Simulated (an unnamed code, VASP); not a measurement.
# RbCaH3: VASP beside the unnamed code, part 3 of 3

Aim: how closely do two programs agree when they are given the same cell, functional and k mesh? The cell is taken from a series of runs on this material, whose earlier steps may have relaxed, scaled, displaced or heated it; both programs get it as it stands.

VASP 6.6.1 and the unnamed code.

So far: Starting point; the unnamed code: zone-centre phonons, LDA; VASP: zone-centre phonons, LDA.

## Step 3: VASP: zone-centre phonons, LDA (continued)

Level of this step: LDA; plane waves and PAW (Rb_sv, Ca_sv, H) (VASP).

Parts of OUTCAR (step 3):

```text
ion  position               nearest neighbor table
   1  0.000  0.000  0.000-   3 3.11   4 3.11   5 3.11   3 3.11   4 3.11   3 3.11   5 3.11   3 3.11
                             4 3.11   5 3.11   4 3.11   5 3.11   2 3.81   2 3.81   2 3.81   2 3.81
   2  0.500  0.500  0.500-   1 3.81   1 3.81   1 3.81   1 3.81   1 3.81   1 3.81   1 3.81   1 3.81

  LATTYP: Found a simple cubic cell.
 ALAT       =     4.3969901750

 Subroutine GETGRP returns: Found 48 space group operations
 (whereof 48 operations were pure point group operations)

The static configuration has the point symmetry O_h .

 Found     10 irreducible k-points:

   k-points           NKPTS =     10   k-points in BZ     NKDIM =     10   number of bands    NBANDS=     17

   dimension x,y,z NGX =    32 NGY =   32 NGZ =   32
   dimension x,y,z NGXF=    64 NGYF=   64 NGZF=   64

   ENCUT  =  500.0 eV  36.75 Ry    6.06 a.u.   8.02  8.02  8.02*2*pi/ulx,y,z

   NELECT =      22.0000    total number of electrons

 k-points in reciprocal lattice and weights: Automatic mesh
   0.00000000  0.00000000  0.00000000       0.016
   0.25000000  0.00000000  0.00000000       0.094
   0.50000000  0.00000000  0.00000000       0.047
   0.25000000  0.25000000  0.00000000       0.188
   0.50000000  0.25000000  0.00000000       0.188
   0.50000000  0.50000000  0.00000000       0.047
   0.25000000  0.25000000  0.25000000       0.125
   0.50000000  0.25000000  0.25000000       0.188
   0.50000000  0.50000000  0.25000000       0.094
   0.50000000  0.50000000  0.50000000       0.016

 average (electrostatic) potential at core
       1 -37.4157       2 -47.8399       3 -33.5781       4 -33.5781       5 -33.5781

  Total        0.0274756      0.0274756      0.0274756     -0.0000000     -0.0000000      0.0000000
  in kB        0.5178343      0.5178343      0.5178343     -0.0000000     -0.0000000      0.0000000
  external PRESSURE =       0.5178343 kB  Pullay stress =       0.0000000 kB

  energy-cutoff  :      500.00
  volume of cell :       85.01
      direct lattice vectors                 reciprocal lattice vectors
     4.396990175  0.000000000  0.000000000     0.227428300  0.000000000  0.000000000
     0.000000000  4.396990175  0.000000000     0.000000000  0.227428300  0.000000000
     0.000000000  0.000000000  4.396990175     0.000000000  0.000000000  0.227428300

 POSITION                                       TOTAL-FORCE (eV/Angst)
 -----------------------------------------------------------------------------------
      0.00000      0.00000      0.00000         0.000000      0.000000      0.000000
      2.19850      2.19850      2.19850         0.000000      0.000000      0.000000
      0.00000      2.19850      2.19850         0.000000      0.000000      0.000000
      2.19850      0.00000      2.19850         0.000000      0.000000      0.000000
      2.19850      2.19850      0.00000         0.000000      0.000000      0.000000
 -----------------------------------------------------------------------------------
    total drift:                                0.000000      0.000000     -0.000000

[...]
2     0.00000    -1.06782    -0.00000
    3    -0.00000    -0.00000    -0.88350
 ion    5
    1    -0.88350     0.00000    -0.00000
    2    -0.00000    -0.88350    -0.00000
    3    -0.00000    -0.00000    -1.06782

 Eigenvectors and eigenvalues of the dynamical matrix
 ----------------------------------------------------

   1 f  =   36.529341 THz   229.520619 2PiTHz 1218.487659 cm-1   151.073148 meV
             X         Y         Z           dx          dy          dz
      0.000000  0.000000  0.000000     0.004725   -0.000343   -0.000000
      2.198495  2.198495  2.198495     0.135073   -0.009798    0.000000
      0.000000  2.198495  2.198495    -0.986169   -0.003232    0.000000
      2.198495  0.000000  2.198495     0.044551    0.071533    0.000000
      2.198495  2.198495  0.000000     0.044551   -0.003232    0.000000

   2 f  =   36.529341 THz   229.520619 2PiTHz 1218.487659 cm-1   151.073148 meV
             X         Y         Z           dx          dy          dz
      0.000000  0.000000  0.000000     0.000343    0.004725   -0.000000
      2.198495  2.198495  2.198495     0.009798    0.135073    0.000000
      0.000000  2.198495  2.198495    -0.071533    0.044551    0.000000
      2.198495  0.000000  2.198495     0.003232   -0.986169   -0.000000
      2.198495  2.198495  0.000000     0.003232    0.044551    0.000000

   3 f  =   36.529341 THz   229.520619 2PiTHz 1218.487659 cm-1   151.073148 meV
             X         Y         Z           dx          dy          dz
      0.000000  0.000000  0.000000    -0.000000   -0.000000   -0.004738
      2.198495  2.198495  2.198495    -0.000000   -0.000000   -0.135428
      0.000000  2.198495  2.198495     0.000000   -0.000000   -0.044668
      2.198495  0.000000  2.198495    -0.000000    0.000000   -0.044668
      2.198495  2.198495  0.000000    -0.000000   -0.000000    0.988760

   4 f  =   12.064258 THz    75.801967 2PiTHz  402.420321 cm-1    49.893738 meV
             X         Y         Z           dx          dy          dz
      0.000000  0.000000  0.000000    -0.001041    0.003876    0.000001
      2.198495  2.198495  2.198495     0.059653   -0.222071   -0.000054
      0.000000  2.198495  2.198495    -0.007956    0.664263    0.000162
      2.198495  0.000000  2.198495    -0.178435    0.029619    0.000162
      2.198495  2.198495  0.000000    -0.178435    0.664263    0.000007

   5 f  =   12.064258 THz    75.801967 2PiTHz  402.420321 cm-1    49.893738 meV
             X         Y         Z           dx          dy          dz
      0.000000  0.000000  0.000000    -0.003345   -0.000898   -0.002028
      2.198495  2.198495  2.198495     0.191643    0.051451    0.116188
      0.000000  2.198495  2.198495    -0.025561   -0.153902   -0.347544
      2.198495  0.000000  2.198495    -0.573247   -0.006862   -0.347544
      2.198495  2.198495  0.000000    -0.573247   -0.153902   -0.015497

   6 f  =   12.064258 THz    75.801967 2PiTHz  402.420321 cm-1    49.893738 meV
             X         Y         Z           dx          dy          dz
      0.000000  0.000000  0.000000    -0.001958   -0.000527    0.003463
      2.198495  2.198495  2.198495     0.112198    0.030187   -0.198430
      0.000000  2.198495  2.198495    -0.014965   -0.090296    0.593546
      2.198495  0.000000  2.198495    -0.335610   -0.004026    0.593546
      2.198495  2.198495  0.000000    -0.335610   -0.090296    0.026466

   7 f  =   10.314744 THz    64.809448 2PiTHz  344.062826 cm-1    42.658334 meV
             X         Y         Z           dx          dy          dz
      0.000000  0.000000  0.000000    -0.000000   -0.000000    0.000000
      2.198495  2.198495  2.198495    -0.000000   -0.000000    0.000000
      0.000000  2.198495  2.198495    -0.000000    0.062923    0.703935
      2.198495  0.000000  2.198495     0.022732    0.000000   -0.703935
      2.198495  2.198495  0.000000    -0.022732   -0.062923   -0.000000

   8 f  =   10.314744 THz    64.809448 2PiTHz  344.062826 cm-1    42.658334 meV
             X         Y         Z           dx          dy          dz
      0.000000  0.000000  0.000000    -0.000000   -0.000000    0.000000
      2.198495  2.198495  2.198495    -0.000000    0.000000    0.000000
      0.000000  2.198495  2.198495    -0.000000   -0.698919    0.065226
      2.198495  0.000000  2.198495    -0.085196   -0.000000   -0.065226
      2.198495  2.198495  0.000000     0.085196    0.698919    0.000000

   9 f  =   10.314744 THz    64.809448 2PiTHz  344.062826 cm-1    42.658334 meV
             X         Y         Z           dx          dy          dz
      0.000000  0.000000  0.000000    -0.000000   -0.000000   -0.000000
      2.198495  2.198495  2.198495    -0.000000   -0.000000   -0.000000
      0.000000  2.198495  2.198495     0.000000    0.086910    0.014887
      2.198495  0.000000  2.198495    -0.701587    0.000000   -0.014887
      2.198495  2.198495  0.000000     0.701587   -0.086910   -0.000000

  10 f  =    3.269475 THz    20.542714 2PiTHz  109.057931 cm-1    13.521454 meV
             X         Y         Z           dx          dy          dz
      0.000000  0.000000  0.000000    -0.019699    0.004963    0.577313
      2.198495  2.198495  2.198495     0.026821   -0.006757   -0.786012
      0.000000  2.198495  2.198495     0.003981   -0.001122   -0.130469
      2.198495  0.000000  2.198495     0.004452   -0.001003   -0.130469
      2.198495  2.198495  0.000000     0.004452   -0.001122   -0.116680

  11 f  =    3.269475 THz    20.542714 2PiTHz  109.057931 cm-1    13.521454 meV
             X         Y         Z           dx          dy          dz
      0.000000  0.000000  0.000000     0.545375    0.189686    0.016979
      2.198495  2.198495  2.198495    -0.742528   -0.258258   -0.023117
      0.000000  2.198495  2.198495    -0.110225   -0.042868   -0.003837
      2.198495  0.000000  2.198495    -0.123252   -0.038337   -0.003837
      2.198495  2.198495  0.000000    -0.123252   -0.042868   -0.003432

  12 f  =    3.269475 THz    20.542714 2PiTHz  109.057931 cm-1    13.521454 meV
             X         Y         Z           dx          dy          dz
      0.000000  0.000000  0.000000     0.189423   -0.545616    0.011154
      2.198495  2.198495  2.198495    -0.257900    0.742857   -0.015186
      0.000000  2.198495  2.198495    -0.038284    0.123306   -0.002521
      2.198495  0.000000  2.198495    -0.042808    0.110274   -0.002521
      2.198495  2.198495  0.000000    -0.042808    0.123306   -0.002254

  13 f/i=    0.015015 THz     0.094343 2PiTHz    0.500849 cm-1     0.062097 meV
             X         Y         Z           dx          dy          dz
      0.000000  0.000000  0.000000    -0.638934    0.507857   -0.010148
      2.198495  2.198495  2.198495    -0.435973    0.346533   -0.006924
      0.000000  2.198495  2.198495    -0.069053    0.055220   -0.001103
      2.198495  0.000000  2.198495    -0.069472    0.054887   -0.001103
      2.198495  2.198495  0.000000    -0.069472    0.055220   -0.001097

  14 f/i=    0.015015 THz     0.094343 2PiTHz    0.500849 cm-1     0.062097 meV
             X         Y         Z           dx          dy          dz
      0.000000  0.000000  0.000000    -0.507891   -0.638987   -0.000533
      2.198495  2.198495  2.198495    -0.346557   -0.436009   -0.000363
      0.000000  2.198495  2.198495    -0.054890   -0.069478   -0.000058
      2.198495  0.000000  2.198495    -0.055224   -0.069058   -0.000058
      2.198495  2.198495  0.000000    -0.055224   -0.069478   -0.000058

  15 f/i=    0.015015 THz     0.094343 2PiTHz    0.500849 cm-1     0.062097 meV
             X         Y         Z           dx          dy          dz
      0.000000  0.000000  0.000000    -0.008276    0.005898    0.816184
      2.198495  2.198495  2.198495    -0.005647    0.004024    0.556918
      0.000000  2.198495  2.198495    -0.000894    0.000641    0.088745
      2.198495  0.000000  2.198495    -0.000900    0.000637    0.088745
      2.198495  2.198495  0.000000    -0.000900    0.000641    0.088209

 MACROSCOPIC STATIC DIELECTRIC TENSOR IONIC CONTRIBUTION
 ------------------------------------------------------
           8.558543    -0.000000    -0.000000
          -0.000000     8.558543     0.000000
          -0.000000     0.000000     8.558543
 ------------------------------------------------------

 ELASTIC MODULI CONTR FROM IONIC RELAXATION (kBar)
 Direction    XX          YY          ZZ          XY          YZ          ZX
 --------------------------------------------------------------------------------
 XX           0.0000      0.0000      0.0000      0.0000      0.0000      0.0000
 YY           0.0000      0.0000      0.0000      0.0000      0.0000      0.0000
 ZZ           0.0000      0.0000      0.0000      0.0000      0.0000      0.0000
 XY           0.0000      0.0000      0.0000      0.0000      0.0000      0.0000
 YZ           0.0000      0.0000      0.0000      0.0000      0.0000      0.0000
 ZX           0.0000      0.0000      0.0000      0.0000      0.0000      0.0000
 --------------------------------------------------------------------------------

 PIEZOELECTRIC TENSOR IONIC CONTR  for field in x, y, z        (C/m^2)
          XX          YY          ZZ          XY          YZ          ZX
  --------------------------------------------------------------------------------
  x     0.00000     0.00000     0.00000     0.00000     0.00000     0.00000
  y     0.00000     0.00000     0.00000     0.00000     0.00000     0.00000
  z     0.00000     0.00000     0.00000     0.00000     0.00000     0.00000
```

## Step 4: Side by side

Known differences besides the potentials themselves: fixed occupations in the unnamed code, narrow Gaussian smearing in VASP; VASP's response is taken on the typed mesh, the unnamed code refines its own for the field response alone; the cutoff is 1006.82 eV in the unnamed code and 500 eV in VASP; VASP's log shows a relativistic correction to its local exchange, the unnamed code's none. Total energies have different zeros and are not compared.

Both answers:

```tsv
quantity	unnamed code	VASP	difference
ε∞ xx	3.45	3.48	-0.72 %
ε∞ yy	3.45	3.48	-0.72 %
ε∞ zz	3.45	3.48	-0.72 %
Born charge of Rb1 (mean of the diagonal) (e)	1.09	1.09	0.00
Born charge of Ca2 (mean of the diagonal) (e)	1.74	1.75	-0.01
Born charge of H3 (mean of the diagonal) (e)	-0.94	-0.94	0.00
optical mode 1 to 3 (cm⁻¹)	108.2	109.1	-0.75 %
optical mode 4 to 6 (cm⁻¹)	348.0	344.1	+1.13 %
optical mode 7 to 9 (cm⁻¹)	404.6	402.4	+0.53 %
optical mode 10 to 12 (cm⁻¹)	1207.0	1218.5	-0.94 %
```

Modes are paired by rising frequency, not by their patterns, so a pair may set unlike modes beside each other; they are those without the splitting of longitudinal modes.

## Step 5: Outcome

```
r.m.s. difference of the optical zone-centre modes, each program's sorted by frequency (zone-centre phonons, LDA) : 6.2 cm⁻¹
difference in optical mode 4 to 6 (zone-centre phonons, LDA)                                                      : +1.1 %
```

What this shows: The r.m.s. difference of the optical zone-centre modes, each program's sorted by frequency is 6.2 cm⁻¹ (zone-centre phonons, LDA). Among the rows given in per cent, the largest difference of the zone-centre phonons, LDA pair is in optical mode 4 to 6, +1.1 %. Such differences can come from data sets, numerical settings and the points named under the comparisons, not from the functional's error against experiment.

What the underlying runs cost (LDA, RbCaH3, 5 atoms, k-mesh 4×4×4), on shared hosts:

| program | run | cutoff | hardware | wall time |
| --- | --- | --- | --- | --- |
| VASP | DFPT phonons and dielectric response | 500 eV | 2 MPI ranks of Intel Xeon Platinum 8259CL at 2.50GHz (Skylake/Cascade Lake) | not given |
| VASP | DFPT phonons and dielectric response | 500 eV | 1 × NVIDIA H100 80GB HBM3 (shared with other runs) with 1 MPI rank × 3 threads of AMD EPYC 7R13 (Zen 3) | not given |
| unnamed code | DFPT phonons and Raman tensors | 1006.8 eV | 2 threads of Intel Xeon Platinum 8488C (Sapphire Rapids) | 2.1 min |

[Lines on the potential files, build, host, timing and source positions are cut from VASP's logs without a mark.]

[Logs are printed without paths, hosts, clocks, repeated set-up lines and the standing remarks that a program may print on its own settings, such as how far it seeks lower states.]

[Hosts, paths, dates, database ids (printed as entryN), source tags and the programs' standing remarks are cut or masked in the printed files.]

[VASP runs that did not converge can be left out without a line of their own.]
